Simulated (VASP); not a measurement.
# CsO2: convergence with the smearing and SCF threshold

How sensitive are energy, pressure and forces of CsO2 to the smearing and SCF threshold? The series runs use r2SCAN. The smearing tried: ISMEAR = 0, SIGMA = 0.01; ISMEAR = 0, SIGMA = 0.05; ISMEAR = 0, SIGMA = 0.1; ISMEAR = 0, SIGMA = 0.2; ISMEAR = 0, SIGMA = 0.5; ISMEAR = 1, SIGMA = 0.01; ISMEAR = 1, SIGMA = 0.05; ISMEAR = 1, SIGMA = 0.1; ISMEAR = 1, SIGMA = 0.2; ISMEAR = 1, SIGMA = 0.5; ISMEAR = -5. The SCF threshold tried: EDIFF = 0.01; EDIFF = 0.001; EDIFF = 1E-04; EDIFF = 1E-05; EDIFF = 1E-06; EDIFF = 1E-08. The start is a cell from a database of measured crystal structures.

Calculated with VASP 6.6.1; r2SCAN; plane waves and PAW (Cs_sv, O).

## 1. The structure

The structure is tetragonal, space group I4/mmm (No. 139). Conventional cell: a = 4.477 Å, b = 4.477 Å, c = 7.350 Å, α = 90.00°, β = 90.00°, γ = 90.00°. Nearest to Cs lie 10 O at 3.08 to 3.22 Å. Nearest to O lie 1 O at 1.19 Å and 5 Cs at 3.08 to 3.22 Å. Farther neighbours and most contacts between anions are not listed.

## 2. Smearing: ISMEAR = 0, SIGMA = 0.01

Smearing steadies the sum over the Fermi surface at the price of an entropy term. r2SCAN adds the kinetic-energy density, costs more than a GGA and is run with LASPH.

INCAR

```
SYSTEM = CsO2
PREC = Accurate
ENCUT = 520
EDIFF = 1E-06
NELM = 100
ISMEAR = 0
SIGMA = 0.01
LREAL = .FALSE.
ALGO = Normal
METAGGA = R2SCAN
LASPH = .TRUE.
NBANDS = 16
LORBIT = 11
LWAVE = .FALSE.
LCHARG = .FALSE.
KPAR = 4
ISIF = 2
```

POSCAR

```
CsO2
1.0
   -2.2385000000      2.2385000000      3.6750000000
    2.2385000000     -2.2385000000      3.6750000000
    2.2385000000      2.2385000000     -3.6750000000
Cs O
1 2
Direct
    0.0000000000      0.0000000000      0.0000000000
    0.4189000000      0.4189000000      0.0000000000
    0.5811000000      0.5811000000      0.0000000000
```

KPOINTS

```
Automatic mesh
0
Gamma
7 7 7
0 0 0
```

The projector-augmented-wave data sets are Cs_sv and O (PBE family, release 64).

On the command line:

```sh
$ mpirun -np 4 vasp_std
```

What it wrote:

```text
[banner, memory and clock lines left out]
running    4 mpi-ranks, on    1 nodes
 distrk:  each k-point on    1 cores,    4 groups
 distr:  one band on    1 cores,    1 groups

 POSCAR found type information on POSCAR CsO
 POSCAR found :  2 types and       3 ions
|                                                                             |
|               ----> ADVICE to this user running VASP <----                  |
|                                                                             |
|     You enforced a specific xc type in the INCAR file but a different       |
|     [... a line on the potential file left out ...]
|     I HOPE YOU KNOW WHAT YOU ARE DOING!                                     |
|                                                                             |

 LDA part: xc-table for (None), standard interpolation
 POSCAR, INCAR and KPOINTS ok, starting setup
 FFT: planning ... GRIDC
 FFT: planning ... GRID_SOFT
 FFT: planning ... GRID
 WAVECAR not read
 entering main loop
       N       E                     dE             d eps       ncg     rms          rms(c)
DAV:   1     0.101763113899E+03    0.10176E+03   -0.10518E+04  1280   0.116E+03
DAV:   2    -0.379956663474E+02   -0.13976E+03   -0.13686E+03  1688   0.243E+02
DAV:   3    -0.466571892108E+02   -0.86615E+01   -0.86028E+01  1496   0.669E+01
DAV:   4    -0.467258134127E+02   -0.68624E-01   -0.68110E-01  1744   0.626E+00
DAV:   5    -0.467264653184E+02   -0.65191E-03   -0.65189E-03  1496   0.595E-01    0.646E+00
DAV:   6    -0.388226794534E+02    0.79038E+01   -0.14035E+00  1720   0.948E+00    0.315E+00
DAV:   7    -0.387269860992E+02    0.95693E-01   -0.17497E+00  1688   0.111E+01    0.163E+00
DAV:   8    -0.387148125279E+02    0.12174E-01   -0.40549E-01  1480   0.431E+00    0.757E-01
DAV:   9    -0.387472156058E+02   -0.32403E-01   -0.10931E-01  1464   0.270E+00    0.969E-01
DAV:  10    -0.387219932706E+02    0.25222E-01   -0.11601E-01  1448   0.255E+00    0.125E-01
DAV:  11    -0.387226310245E+02   -0.63775E-03   -0.57388E-03  1480   0.561E-01    0.476E-02
DAV:  12    -0.387226389594E+02   -0.79350E-05   -0.14544E-04  1728   0.102E-01    0.330E-02
DAV:  13    -0.387226475097E+02   -0.85503E-05   -0.13752E-04  1480   0.760E-02    0.650E-03
DAV:  14    -0.387226478081E+02   -0.29832E-06   -0.11930E-06  1360   0.957E-03
   1 F= -.38722648E+02 E0= -.38722302E+02  d E =-.692535E-03
```

Run time: 51 s. Hardware: 4 MPI ranks of AMD EPYC 7R43, shared host; peak memory 0.83 GiB; 3.3 min of CPU time.

The logs omit lines about the potential files and the build; timing stands in the text.

OUTCAR, selected parts (step 2):

```text
ion  position               nearest neighbor table
   1  0.000  0.000  0.000-
   2  0.419  0.419  0.000-   3 1.19
   3  0.581  0.581  0.000-   2 1.19

  LATTYP: Found a body centered tetragonal cell.
 ALAT       =     4.4770000000
 C/A-ratio  =     1.6417243690

 Subroutine GETGRP returns: Found 16 space group operations
 (whereof 16 operations were pure point group operations)

The static configuration has the point symmetry D_4h.

 Found     40 irreducible k-points:

   k-points           NKPTS =     40   k-points in BZ     NKDIM =     40   number of bands    NBANDS=     16

   dimension x,y,z NGX =    36 NGY =   36 NGZ =   36
   dimension x,y,z NGXF=    72 NGYF=   72 NGZF=   72

   ENCUT  =  520.0 eV  38.22 Ry    6.18 a.u.   9.02  9.02  9.02*2*pi/ulx,y,z

   NELECT =      21.0000    total number of electrons

 k-points in reciprocal lattice and weights: Automatic mesh
   0.00000000  0.00000000  0.00000000       0.003
   0.14285714  0.00000000 -0.00000000       0.023
   0.28571429  0.00000000  0.00000000       0.023
   0.42857143  0.00000000  0.00000000       0.023
   0.14285714  0.14285714 -0.00000000       0.023
   0.28571429  0.14285714 -0.00000000       0.047
   0.42857143  0.14285714 -0.00000000       0.047
  -0.42857143  0.14285714  0.00000000       0.047
  -0.28571429  0.14285714  0.00000000       0.047
[...]
-0.42857143  0.42857143  0.42857143       0.012
  -0.42857143 -0.42857143  0.42857143       0.006

 average (electrostatic) potential at core
       1 -55.4644       2 -79.8886       3 -79.8886

 E-fermi :   1.1734

 k-point     1 :       0.0000    0.0000    0.0000
  band No.  band energies     occupation
    ...
      7      -6.7863      2.00000
      8      -5.8778      2.00000
      9      -5.8778      2.00000
     10       0.8360      2.00000
     11       0.8360      2.00000
     12       4.5637      0.00000
     13       5.7403      0.00000
     14       7.6103      0.00000
     15       7.9983      0.00000
     16       7.9984      0.00000

 k-point     2 :       0.1429    0.0000   -0.0000
  band No.  band energies     occupation
    ...
      7      -6.5431      2.00000
      8      -5.9676      2.00000
      9      -5.9651      2.00000
     10       0.8707      2.00000
     11       0.8952      2.00000
     12       4.8520      0.00000
     13       5.9225      0.00000
     14       7.4015      0.00000
     15       7.7975      0.00000
     16       8.0243      0.00000

 k-point     3 :       0.2857    0.0000    0.0000
  band No.  band energies     occupation
    ...
      7      -6.3397      2.00000
      8      -6.1891      2.00000
      9      -6.0530      2.00000
     10       0.9689      2.00000
     11       1.0318      2.00000
     12       5.1672      0.00000
     13       6.5794      0.00000
     14       7.0256      0.00000
     15       8.0184      0.00000
     16       8.2621      0.00000

  Total       -0.6341861     -0.6341861     11.3779286      0.0000000     -0.0000000      0.0000000
  in kB      -13.7941767    -13.7941767    247.4812240      0.0000000     -0.0000000      0.0000000
  external PRESSURE =      73.2976235 kB  Pullay stress =       0.0000000 kB

  energy-cutoff  :      520.00
  volume of cell :       73.66
      direct lattice vectors                 reciprocal lattice vectors
    -2.238500000  2.238500000  3.675000000     0.000000000  0.223363860  0.136054422
     2.238500000 -2.238500000  3.675000000     0.223363860  0.000000000  0.136054422
     2.238500000  2.238500000 -3.675000000     0.223363860  0.223363860  0.000000000

 POSITION                                       TOTAL-FORCE (eV/Angst)
 -----------------------------------------------------------------------------------
      0.00000      0.00000      0.00000        -0.000000     -0.000000      0.000000
      0.00000      0.00000      3.07892        -0.000000     -0.000000    -10.536801
      0.00000      0.00000      4.27108         0.000000      0.000000     10.536801
 -----------------------------------------------------------------------------------
    total drift:                                0.000000      0.000000     -0.000000

  FREE ENERGIE OF THE ION-ELECTRON SYSTEM (eV)
  ---------------------------------------------------
  free  energy   TOTEN  =       -38.7226478081 eV

  energy  without entropy=      -38.7219552728  energy(sigma->0) =      -38.72230154

 total charge
# of ion       s       p       d       tot
------------------------------------------
    1        1.845   4.721   0.032   6.598
    2        1.594   3.494   0.000   5.088
    3        1.594   3.494   0.000   5.088
--------------------------------------------------
tot          5.032  11.708   0.032  16.773

[... 3 further parts left out ...]
```

This run has no spin polarisation. Its electron count is odd, so without a moment it is a metal by construction. The run has no spin, yet a partly filled p shell of the light anion may carry a moment. The k-mesh is coarse for a metal. The PAW data sets were made with PBE, which is usual practice but a small mismatch for other functionals.

Numbers from this step:

* SCF cycles: 14
* electrons: 21
* bands: 16
* irreducible k-points: 40
* symmetry operations: 16
* free energy (TOTEN): -38.72 eV
* energy at zero smearing: -38.72 eV
* Fermi energy: 1.173 eV
* pressure: 7.330 GPa
* metallic: yes

The series starts at -12.9074 eV an atom and 7.33 GPa, after 14 cycles in 51 s. The entropy term T·S comes to 0.23 meV an atom in size.

## 3. Smearing: ISMEAR = 0, SIGMA = 0.05

Edit INCAR of step 2 so:

```diff
@@ -6,3 +6,3 @@
 ISMEAR = 0
-SIGMA = 0.01
+SIGMA = 0.05
 LREAL = .FALSE.
```

POSCAR is that of step 2.

KPOINTS is that of step 2.

On the command line:

```sh
$ mpirun -np 4 vasp_std
```

What it wrote:

```text
[banner, memory and clock lines left out]
running    4 mpi-ranks, on    1 nodes
[...]
[... a notice as in an earlier step ...]

 LDA part: xc-table for (None), standard interpolation
 POSCAR, INCAR and KPOINTS ok, starting setup
[...]
entering main loop
       N       E                     dE             d eps       ncg     rms          rms(c)
DAV:   1     0.101762228423E+03    0.10176E+03   -0.10518E+04  1280   0.116E+03
DAV:   2    -0.379980075730E+02   -0.13976E+03   -0.13688E+03  1688   0.243E+02
DAV:   3    -0.466664095072E+02   -0.86684E+01   -0.86071E+01  1496   0.669E+01
DAV:   4    -0.467361185911E+02   -0.69709E-01   -0.69098E-01  1744   0.628E+00
[...]
DAV:  12    -0.387291608513E+02   -0.10644E-04   -0.14289E-04  1736   0.100E-01    0.324E-02
DAV:  13    -0.387291684126E+02   -0.75613E-05   -0.13537E-04  1448   0.740E-02    0.691E-03
DAV:  14    -0.387291689399E+02   -0.52726E-06   -0.18367E-06  1312   0.124E-02
   1 F= -.38729169E+02 E0= -.38722547E+02  d E =-.132444E-01
```

It took 51 s on 4 MPI ranks; peak memory 0.81 GiB.

Parts of OUTCAR (step 3):

```text
  Total       -0.6262243     -0.6262243     11.4032551      0.0000000     -0.0000000      0.0000000
  in kB      -13.6209984    -13.6209984    248.0320999      0.0000000     -0.0000000      0.0000000
  external PRESSURE =      73.5967010 kB  Pullay stress =       0.0000000 kB

 POSITION                                       TOTAL-FORCE (eV/Angst)
 -----------------------------------------------------------------------------------
      0.00000      0.00000      0.00000        -0.000000     -0.000000      0.000000
      0.00000      0.00000      3.07892         0.000000      0.000000    -10.540564
      0.00000      0.00000      4.27108        -0.000000     -0.000000     10.540564
 -----------------------------------------------------------------------------------
    total drift:                                0.000000      0.000000     -0.000000

  FREE ENERGIE OF THE ION-ELECTRON SYSTEM (eV)
  ---------------------------------------------------
  free  energy   TOTEN  =       -38.7291689399 eV

  energy  without entropy=      -38.7159245820  energy(sigma->0) =      -38.72254676

[... 2 parts as in an earlier step ...]

[... 1 further part left out ...]
[key lines of the parts left out:]
E-fermi :   1.1791
```

Against the run before the energy at zero width moves by -0.08 meV an atom and the pressure by +0.03 GPa, after 14 cycles in 51 s. The entropy term T·S comes to 4.41 meV an atom in size.

## 4. Smearing: ISMEAR = 0, SIGMA = 0.1

Edit INCAR of step 3 so:

```diff
@@ -6,3 +6,3 @@
 ISMEAR = 0
-SIGMA = 0.05
+SIGMA = 0.1
 LREAL = .FALSE.
```

POSCAR is that of step 3.

KPOINTS is that of step 3.

On the command line:

```sh
$ mpirun -np 4 vasp_std
```

What it wrote:

```text
[... set-up lines as in an earlier step ...]
 entering main loop
       N       E                     dE             d eps       ncg     rms          rms(c)
DAV:   1     0.101759660133E+03    0.10176E+03   -0.10518E+04  1280   0.116E+03
DAV:   2    -0.380040252142E+02   -0.13976E+03   -0.13688E+03  1688   0.243E+02
DAV:   3    -0.466917857180E+02   -0.86878E+01   -0.86146E+01  1496   0.669E+01
DAV:   4    -0.467623546702E+02   -0.70569E-01   -0.70026E-01  1744   0.630E+00
[...]
DAV:  12    -0.387478583856E+02   -0.12678E-04   -0.13832E-04  1736   0.983E-02    0.324E-02
DAV:  13    -0.387478653783E+02   -0.69927E-05   -0.13262E-04  1448   0.729E-02    0.698E-03
DAV:  14    -0.387478660791E+02   -0.70084E-06   -0.24478E-06  1304   0.144E-02
   1 F= -.38747866E+02 E0= -.38724619E+02  d E =-.464950E-01
```

Elapsed: 51 s, on 4 MPI ranks; peak memory 0.82 GiB.

Parts of OUTCAR (step 4):

```text
  Total       -0.6227315     -0.6227315     11.4820093      0.0000000      0.0000000      0.0000000
  in kB      -13.5450276    -13.5450276    249.7450815      0.0000000      0.0000000      0.0000000
  external PRESSURE =      74.2183421 kB  Pullay stress =       0.0000000 kB

 POSITION                                       TOTAL-FORCE (eV/Angst)
 -----------------------------------------------------------------------------------
      0.00000      0.00000      0.00000         0.000000      0.000000     -0.000000
      0.00000      0.00000      3.07892         0.000000      0.000000    -10.555960
      0.00000      0.00000      4.27108        -0.000000     -0.000000     10.555960
 -----------------------------------------------------------------------------------
    total drift:                                0.000000      0.000000     -0.000000

  FREE ENERGIE OF THE ION-ELECTRON SYSTEM (eV)
  ---------------------------------------------------
  free  energy   TOTEN  =       -38.7478660791 eV

  energy  without entropy=      -38.7013710405  energy(sigma->0) =      -38.72461856

[... 2 parts as in an earlier step ...]

[... 1 further part left out ...]
[key lines of the parts left out:]
E-fermi :   1.1925
```

Against the run before the energy at zero width moves by -0.69 meV an atom and the pressure by +0.06 GPa, after 14 cycles in 51 s. The entropy term T·S comes to 15.50 meV an atom in size.

## 5. Smearing: ISMEAR = 0, SIGMA = 0.2

Edit INCAR of step 4 so:

```diff
@@ -6,3 +6,3 @@
 ISMEAR = 0
-SIGMA = 0.1
+SIGMA = 0.2
 LREAL = .FALSE.
```

POSCAR is that of step 4.

KPOINTS is that of step 4.

On the command line:

```sh
$ mpirun -np 4 vasp_std
```

What it wrote:

```text
[... set-up lines as in an earlier step ...]
 entering main loop
       N       E                     dE             d eps       ncg     rms          rms(c)
DAV:   1     0.101751849231E+03    0.10175E+03   -0.10518E+04  1280   0.116E+03
DAV:   2    -0.380286930287E+02   -0.13978E+03   -0.13688E+03  1688   0.243E+02
DAV:   3    -0.467598762465E+02   -0.87312E+01   -0.86367E+01  1496   0.669E+01
DAV:   4    -0.468310693941E+02   -0.71193E-01   -0.70781E-01  1744   0.631E+00
[...]
DAV:  12    -0.388048357639E+02   -0.13376E-04   -0.13027E-04  1736   0.956E-02    0.326E-02
DAV:  13    -0.388048425562E+02   -0.67924E-05   -0.13202E-04  1448   0.726E-02    0.695E-03
DAV:  14    -0.388048433566E+02   -0.80038E-06   -0.26649E-06  1304   0.151E-02
   1 F= -.38804843E+02 E0= -.38740266E+02  d E =-.129154E+00
```

It took 51 s on 4 MPI ranks; peak memory 0.83 GiB; 3.3 min of CPU time.

OUTCAR, selected parts (step 5):

```text
  Total       -0.6147304     -0.6147304     11.6155096      0.0000000      0.0000000     -0.0000000
  in kB      -13.3709944    -13.3709944    252.6488448      0.0000000      0.0000000     -0.0000000
  external PRESSURE =      75.3022853 kB  Pullay stress =       0.0000000 kB

 POSITION                                       TOTAL-FORCE (eV/Angst)
 -----------------------------------------------------------------------------------
      0.00000      0.00000      0.00000        -0.000000     -0.000000     -0.000000
      0.00000      0.00000      3.07892         0.000000      0.000000    -10.587049
      0.00000      0.00000      4.27108         0.000000      0.000000     10.587049
 -----------------------------------------------------------------------------------
    total drift:                                0.000000      0.000000     -0.000000

  FREE ENERGIE OF THE ION-ELECTRON SYSTEM (eV)
  ---------------------------------------------------
  free  energy   TOTEN  =       -38.8048433566 eV

  energy  without entropy=      -38.6756894717  energy(sigma->0) =      -38.74026641

[... 2 parts as in an earlier step ...]

[... 1 further part left out ...]
[key lines of the parts left out:]
E-fermi :   1.2289
```

Against the run before the energy at zero width moves by -5.22 meV an atom and the pressure by +0.11 GPa, after 14 cycles in 51 s. The entropy term T·S comes to 43.05 meV an atom in size.

## 6. Smearing: ISMEAR = 0, SIGMA = 0.5

Edit INCAR of step 5 so:

```diff
@@ -6,3 +6,3 @@
 ISMEAR = 0
-SIGMA = 0.2
+SIGMA = 0.5
 LREAL = .FALSE.
```

POSCAR is that of step 5.

KPOINTS is that of step 5.

On the command line:

```sh
$ mpirun -np 4 vasp_std
```

What it wrote:

```text
[... set-up lines as in an earlier step ...]
 entering main loop
       N       E                     dE             d eps       ncg     rms          rms(c)
DAV:   1     0.101703738878E+03    0.10170E+03   -0.10518E+04  1280   0.116E+03
DAV:   2    -0.381747219021E+02   -0.13988E+03   -0.13686E+03  1688   0.243E+02
DAV:   3    -0.470048034259E+02   -0.88301E+01   -0.87178E+01  1496   0.671E+01
DAV:   4    -0.470764053345E+02   -0.71602E-01   -0.71398E-01  1744   0.632E+00
[...]
DAV:  12    -0.390290102103E+02   -0.12450E-04   -0.11887E-04  1752   0.927E-02    0.335E-02
DAV:  13    -0.390290173723E+02   -0.71619E-05   -0.14204E-04  1472   0.755E-02    0.674E-03
DAV:  14    -0.390290180034E+02   -0.63110E-06   -0.19315E-06  1288   0.127E-02
   1 F= -.39029018E+02 E0= -.38826775E+02  d E =-.404486E+00
```

The job ended after 51 s (4 MPI ranks; peak memory 0.82 GiB; 3.3 min of CPU time).

OUTCAR, selected parts (step 6):

```text
  Total       -0.5771140     -0.5771140     11.8643605      0.0000000      0.0000000      0.0000000
  in kB      -12.5528021    -12.5528021    258.0615991      0.0000000      0.0000000      0.0000000
  external PRESSURE =      77.6519983 kB  Pullay stress =       0.0000000 kB

 POSITION                                       TOTAL-FORCE (eV/Angst)
 -----------------------------------------------------------------------------------
      0.00000      0.00000      0.00000         0.000000      0.000000      0.000000
      0.00000      0.00000      3.07892         0.000000      0.000000    -10.656782
      0.00000      0.00000      4.27108        -0.000000     -0.000000     10.656782
 -----------------------------------------------------------------------------------
    total drift:                                0.000000      0.000000     -0.000000

  FREE ENERGIE OF THE ION-ELECTRON SYSTEM (eV)
  ---------------------------------------------------
  free  energy   TOTEN  =       -39.0290180034 eV

  energy  without entropy=      -38.6245316435  energy(sigma->0) =      -38.82677482

[... 2 parts as in an earlier step ...]

[... 1 further part left out ...]
[key lines of the parts left out:]
E-fermi :   1.3679
```

Against the run before the energy at zero width moves by -28.84 meV an atom and the pressure by +0.23 GPa, after 14 cycles in 51 s. The entropy term T·S comes to 134.83 meV an atom in size.

[end of part 1 of 3]

[Lines on the potential files, build, host, timing and source positions are cut from VASP's logs without a mark.]

[Logs are printed without paths, hosts, clocks, repeated set-up lines and the standing remarks that a program may print on its own settings, such as how far it seeks lower states.]

[Hosts, paths, dates, database ids (printed as entryN), source tags and the programs' standing remarks are cut or masked in the printed files.]

[A measured line is paired with the nearest computed mode of its activity, which favours agreement.]

[In band tables of VASP the shares of atoms and orbitals are scaled to a sum of 1 inside the atoms' spheres.]
